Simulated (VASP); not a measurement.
Ba8Zn3Bi8 (a cell with a defect), 19 atoms in the cell. The cell holds a defect, 19 atoms: a = 14.165 Å, b = 8.773 Å, c = 8.773 Å, α = 70.70°, β = 113.81°, γ = 66.19°. 

| Property | Result |
| --- | --- |
| Program | VASP 6.6.1 |
| Task | single point |
| Functional | PBE |
| Potentials or basis | VASP PAW PBE potentials, release 64 (Ba_sv, Bi_d, Zn) |
| Cutoff | 520 eV |
| k mesh | 2 × 2 × 2 |
| Occupations | gaussian, width 0.1 eV |
| Spin | no spin polarisation |
| Dipole correction | no |
| Further INCAR settings | LREAL = Auto; ALGO = Normal; EDIFF = 1e-07; NBANDS = 133 |

Potentials or basis: VASP PAW PBE potentials, release 64 (Ba_sv, Bi_d, Zn).

The run is started by

```sh
$ cat potpaw_PBE.64/Ba_sv/POTCAR potpaw_PBE.64/Bi_d/POTCAR potpaw_PBE.64/Zn/POTCAR > POTCAR
$ mpirun -np 1 vasp_std > vasp.out
```

Hardware: 1 thread of AMD EPYC 9R45 (Zen 5), on a shared host.

Task: How long does it take, and how much memory?

Result: It took 30 min on 1 thread of AMD EPYC 9R45 (Zen 5), with other jobs on the host, peak memory 1.3 GiB. Counts: scf iterations 17, k points 8.
